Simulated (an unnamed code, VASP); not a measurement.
# CsI in two plane-wave programs

Aim: how closely do two programs agree when they are given the same cell, functional and k mesh?

Method: plane waves, with VASP 6.6.1 beside it; relaxation of cell and atoms at r2SCAN with rVV10, in the unnamed code.

### Step 1. Set-up

It takes space group Pm-3m (No. 221, cubic). Conventional cell: a = 4.567 Å, b = 4.567 Å, c = 4.567 Å, α = 90.00°, β = 90.00°, γ = 90.00°. Nearest to Cs lie 8 I at 3.95 Å. Nearest to I lie 8 Cs at 3.95 Å. Farther neighbours and most contacts between anions are not listed.

As a file:

```xyz
2
Lattice="4.5667 0.0000 0.0000 0.0000 4.5667 0.0000 0.0000 0.0000 4.5667" Properties=species:S:1:pos:R:3 pbc="T T T"
Cs    0.0000    0.0000    0.0000
I     2.2833    2.2833    2.2833
```

### Step 2. VASP: relaxation of cell and atoms, r2SCAN with rVV10

The relaxed volume is the usual yardstick between codes: its relative difference is about their pressure difference at one cell divided by the bulk modulus.

Lines of VASP's logs that name or quote its potential files are left out.

Contents of INCAR:

```
SYSTEM = CsI
PREC = Accurate
ENCUT = 520
EDIFF = 1E-06
NELM = 100
ISMEAR = -1
SIGMA = 0.05
LREAL = .FALSE.
ALGO = Normal
METAGGA = R2SCAN
LUSE_VDW = .TRUE.
IVDW_NL = 2
BPARAM = 11.95
CPARAM = 0.0093
LASPH = .TRUE.
NBANDS = 14
LORBIT = 11
LWAVE = .FALSE.
LCHARG = .FALSE.
KPAR = 2
IBRION = 2
NSW = 60
ISIF = 3
EDIFFG = -0.01
```

Contents of POSCAR:

```
CsI
1.0
    4.5667000000      0.0000000000      0.0000000000
    0.0000000000      4.5667000000      0.0000000000
    0.0000000000      0.0000000000      4.5667000000
Cs I
1 1
Direct
    0.0000000000      0.0000000000      0.0000000000
    0.5000000000      0.5000000000      0.5000000000
```

Contents of KPOINTS:

```
Automatic mesh
0
Gamma
5 5 5
0 0 0
```

The projector-augmented-wave data sets are Cs_sv and I (PBE family, release 64).

Run with:

```sh
$ mpirun -np 2 vasp_std
```

Numbers of over 12 decimals in the logs are rounded to 6 here.

What it wrote:

```text
[banner, memory and clock lines left out]
running    2 mpi-ranks, on    1 nodes
 distrk:  each k-point on    1 cores,    2 groups
 distr:  one band on    1 cores,    1 groups

 POSCAR found type information on POSCAR CsI
 POSCAR found :  2 types and       2 ions
|                                                                             |
|               ----> ADVICE to this user running VASP <----                  |
|                                                                             |
|     You have switched on vdW-DFT.                                           |
|     This routine was written and supplied by Jiri Klimes. We recommend      |
|     that you carefully read and cite the following publications:            |
|       J. Klimes, D.R. Bowler, A. Michelides                                 |
|          J. Phys.: Cond Matt. 22 022201 (2010)                              |
|       J. Klimes, D.R. Bowler, A. Michelides                                 |
|          Phys. Rev. B. 83, 195131 (2011)                                    |
|     and references therein.                                                 |
|                                                                             |

|                                                                             |
|               ----> ADVICE to this user running VASP <----                  |
|                                                                             |
|     You enforced a specific xc type in the INCAR file but a different       |
|     [... a line on the potential file left out ...]
|     I HOPE YOU KNOW WHAT YOU ARE DOING!                                     |
|                                                                             |

 LDA part: xc-table for (None), standard interpolation
 POSCAR, INCAR and KPOINTS ok, starting setup
 FFT: planning ... GRIDC
 FFT: planning ... GRID_SOFT
 FFT: planning ... GRID
 WAVECAR not read
 entering main loop
       N       E                     dE             d eps       ncg     rms          rms(c)
Total rVV10 correction in eV:      0.5801623    22.9588993
Total rVV10 correction in eV:      0.5801623    22.9588993
DAV:   1     0.384534309599E+02    0.38453E+02   -0.65535E+03   280   0.987E+02
DAV:   2    -0.475776108787E+02   -0.86031E+02   -0.79312E+02   398   0.153E+02
DAV:   3    -0.555883700329E+02   -0.80108E+01   -0.79845E+01   352   0.520E+01
DAV:   4    -0.556929029671E+02   -0.10453E+00   -0.10451E+00   328   0.725E+00
DAV:   5    -0.556942894292E+02   -0.13865E-02   -0.13864E-02   360   0.865E-01    0.212E+00
Total rVV10 correction in eV:      0.5890405    22.9588996
Total rVV10 correction in eV:      0.5890405    22.9588996
DAV:   6    -0.525428503330E+02    0.31514E+01   -0.47679E-01   304   0.539E+00    0.190E+00
Total rVV10 correction in eV:      0.6119498    22.9588996
Total rVV10 correction in eV:      0.6119498    22.9588996
DAV:   7    -0.525053056200E+02    0.37545E-01   -0.23055E-01   352   0.274E+00    0.665E-01
Total rVV10 correction in eV:      0.6072799    22.9588996
Total rVV10 correction in eV:      0.6072799    22.9588996
DAV:   8    -0.525048598778E+02    0.44574E-03   -0.24406E-02   340   0.100E+00    0.584E-01
Total rVV10 correction in eV:      0.6112545    22.9588996
Total rVV10 correction in eV:      0.6112545    22.9588996
DAV:   9    -0.525068328182E+02   -0.19729E-02   -0.32112E-03   280   0.501E-01    0.985E-02
Total rVV10 correction in eV:      0.6129689    22.9588996
Total rVV10 correction in eV:      0.6129689    22.9588996
DAV:  10    -0.525064131347E+02    0.41968E-03   -0.14747E-03   334   0.215E-01    0.628E-02
Total rVV10 correction in eV:      0.6134711    22.9588996
Total rVV10 correction in eV:      0.6134711    22.9588996
DAV:  11    -0.525065239573E+02   -0.11082E-03   -0.22755E-04   298   0.128E-01    0.194E-02
Total rVV10 correction in eV:      0.6134313    22.9588996
Total rVV10 correction in eV:      0.6134313    22.9588996
DAV:  12    -0.525065234631E+02    0.49422E-06   -0.30299E-06   376   0.131E-02
Total rVV10 correction in eV:      0.6134635    22.9588996
Total rVV10 correction in eV:      0.6134635    22.9588996
Total rVV10 correction in eV:      0.6134524    22.9588996
Total rVV10 correction in eV:      0.6134524    22.9588996
   1 F= -.52506523E+02 E0= -.52506523E+02  d E =-.525065E+02
[...]
2 F= -.52507013E+02 E0= -.52507013E+02  d E =-.489400E-03
[...]
3 F= -.52507061E+02 E0= -.52507061E+02  d E =-.537513E-03
 curvature:  -0.50 expect dE=-0.387E-04 dE for cont linesearch -0.387E-04
 ZBRENT: increasing intervall
 opt :   1.5226  next Energy=   -52.507158 (dE=-0.634E-03)
 bond charge predicted
       N       E                     dE             d eps       ncg     rms          rms(c)
Total rVV10 correction in eV:      0.6107291    22.9588996
Total rVV10 correction in eV:      0.6107291    22.9588996
DAV:   1    -0.525074614539E+02   -0.40117E-03   -0.78447E-03   304   0.473E-01    0.944E-02
Total rVV10 correction in eV:      0.6102932    22.9588996
Total rVV10 correction in eV:      0.6102932    22.9588996
DAV:   2    -0.525071947292E+02    0.26672E-03   -0.34207E-04   280   0.117E-01    0.472E-02
Total rVV10 correction in eV:      0.6098661    22.9588996
Total rVV10 correction in eV:      0.6098661    22.9588996
DAV:   3    -0.525071080119E+02    0.86717E-04   -0.26744E-04   310   0.878E-02    0.258E-02
Total rVV10 correction in eV:      0.6098661    22.9588996
Total rVV10 correction in eV:      0.6098661    22.9588996
DAV:   4    -0.525071094997E+02   -0.14879E-05   -0.41034E-06   322   0.127E-02    0.274E-02
Total rVV10 correction in eV:      0.6097938    22.9588996
Total rVV10 correction in eV:      0.6097938    22.9588996
DAV:   5    -0.525071112708E+02   -0.17711E-05   -0.21488E-06   304   0.816E-03    0.672E-03
Total rVV10 correction in eV:      0.6097803    22.9588996
Total rVV10 correction in eV:      0.6097803    22.9588996
DAV:   6    -0.525071157578E+02   -0.44870E-05   -0.13457E-06   248   0.704E-03    0.204E-02
Total rVV10 correction in eV:      0.6097747    22.9588996
Total rVV10 correction in eV:      0.6097747    22.9588996
DAV:   7    -0.525071157027E+02    0.55132E-07   -0.10769E-07   140   0.197E-03
Total rVV10 correction in eV:      0.6098177    22.9588996
Total rVV10 correction in eV:      0.6098177    22.9588996
Total rVV10 correction in eV:      0.6097747    22.9588996
Total rVV10 correction in eV:      0.6097747    22.9588996
   4 F= -.52507116E+02 E0= -.52507116E+02  d E =-.592240E-03
 curvature:  -1.25 expect dE=-0.367E-05 dE for cont linesearch -0.367E-05
 trial: gam=-0.06240 g(F)=  0.271E-66 g(S)=  0.294E-05 ort = 0.440E-04 (trialstep = 0.110E+01)
 search vector abs. value=  0.133E-07
 reached required accuracy - stopping structural energy minimisation
```

OUTCAR, selected parts (step 2):

```text
ion  position               nearest neighbor table
   1  0.000  0.000  0.000-
   2  0.500  0.500  0.500-

  LATTYP: Found a simple cubic cell.
 ALAT       =     4.5667000000

 Subroutine GETGRP returns: Found 48 space group operations
 (whereof 48 operations were pure point group operations)

The static configuration has the point symmetry O_h .

 Found     10 irreducible k-points:

   k-points           NKPTS =     10   k-points in BZ     NKDIM =     10   number of bands    NBANDS=     14

   dimension x,y,z NGX =    36 NGY =   36 NGZ =   36
   dimension x,y,z NGXF=    72 NGYF=   72 NGZF=   72

   ENCUT  =  520.0 eV  38.22 Ry    6.18 a.u.   8.49  8.49  8.49*2*pi/ulx,y,z

   NELECT =      16.0000    total number of electrons

 k-points in reciprocal lattice and weights: Automatic mesh
   0.00000000  0.00000000  0.00000000       0.008
   0.20000000  0.00000000  0.00000000       0.048
   0.40000000  0.00000000  0.00000000       0.048
   0.20000000  0.20000000  0.00000000       0.096
   0.40000000  0.20000000  0.00000000       0.192
   0.40000000  0.40000000  0.00000000       0.096
   0.20000000  0.20000000  0.20000000       0.064
   0.40000000  0.20000000  0.20000000       0.192
   0.40000000  0.40000000  0.20000000       0.192
   0.40000000  0.40000000  0.40000000       0.064

 average (electrostatic) potential at core
       1 -54.7325       2 -98.0822

 E-fermi :   1.7035

 k-point     1 :       0.0000    0.0000    0.0000
  band No.  band energies     occupation
    ...
      4      -6.6900      2.00000
      5      -6.6900      2.00000
      6       0.4740      2.00000
      7       0.4740      2.00000
      8       0.4740      2.00000
      9       5.0874      0.00000
     10       5.0874      0.00000
     11       5.1124      0.00000
     12       8.9716      0.00000
     13       8.9716      0.00000
    ...

 k-point     2 :       0.2000    0.0000    0.0000
  band No.  band energies     occupation
    ...
      4      -6.6666      2.00000
      5      -6.6666      2.00000
      6      -0.1562      2.00000
      7       0.4200      2.00000
      8       0.4200      2.00000
      9       5.3352      0.00000
     10       5.7931      0.00000
     11       6.0936      0.00000
     12       8.8690      0.00000
     13       8.8690      0.00000
    ...

 k-point     3 :       0.4000    0.0000    0.0000
  band No.  band energies     occupation
    ...
      4      -6.6280      2.00000
      5      -6.6280      2.00000
      6      -0.9244      2.00000
      7       0.3293      2.00000
      8       0.3293      2.00000
      9       5.9610      0.00000
     10       7.3027      0.00000
     11       7.6258      0.00000
     12       8.1591      0.00000
     13       9.0215      0.00000
    ...

  Total       -0.0063786     -0.0063786     -0.0063786      0.0000000      0.0000000      0.0000000
  in kB       -0.1084425     -0.1084425     -0.1084425      0.0000000      0.0000000      0.0000000
  external PRESSURE =      -0.1084425 kB  Pullay stress =       0.0000000 kB

  energy-cutoff  :      520.00
  volume of cell :       94.24
      direct lattice vectors                 reciprocal lattice vectors
     4.550701464 -0.000000000  0.000000000     0.219746342 -0.000000000  0.000000000
     0.000000000  4.550701464  0.000000000     0.000000000  0.219746342  0.000000000
    -0.000000000  0.000000000  4.550701464    -0.000000000  0.000000000  0.219746342

 POSITION                                       TOTAL-FORCE (eV/Angst)
 -----------------------------------------------------------------------------------
      0.00000      0.00000      0.00000        -0.000000      0.000000      0.000000
      2.27535      2.27535      2.27535         0.000000      0.000000      0.000000
 -----------------------------------------------------------------------------------
    total drift:                                0.000000      0.000000      0.000000

  FREE ENERGIE OF THE ION-ELECTRON SYSTEM (eV)
  ---------------------------------------------------
  free  energy   TOTEN  =       -52.5071157027 eV

  energy  without entropy=      -52.5071157027  energy(sigma->0) =      -52.50711570

 reached required accuracy - stopping structural energy minimisation

 total charge
# of ion       s       p       d       tot
------------------------------------------
    1        1.850   4.708   0.027   6.585
    2        1.494   2.877   0.002   4.373
--------------------------------------------------
tot          3.344   7.585   0.030  10.959

[... 3 further parts left out ...]
```

(Part 1 of 2 ends here.)

[Lines on the potential files, build, host, timing and source positions are cut from VASP's logs without a mark.]

[Logs are printed without paths, hosts, clocks, repeated set-up lines and the standing remarks that a program may print on its own settings, such as how far it seeks lower states.]

[Hosts, paths, dates, database ids (printed as entryN), source tags and the programs' standing remarks are cut or masked in the printed files.]
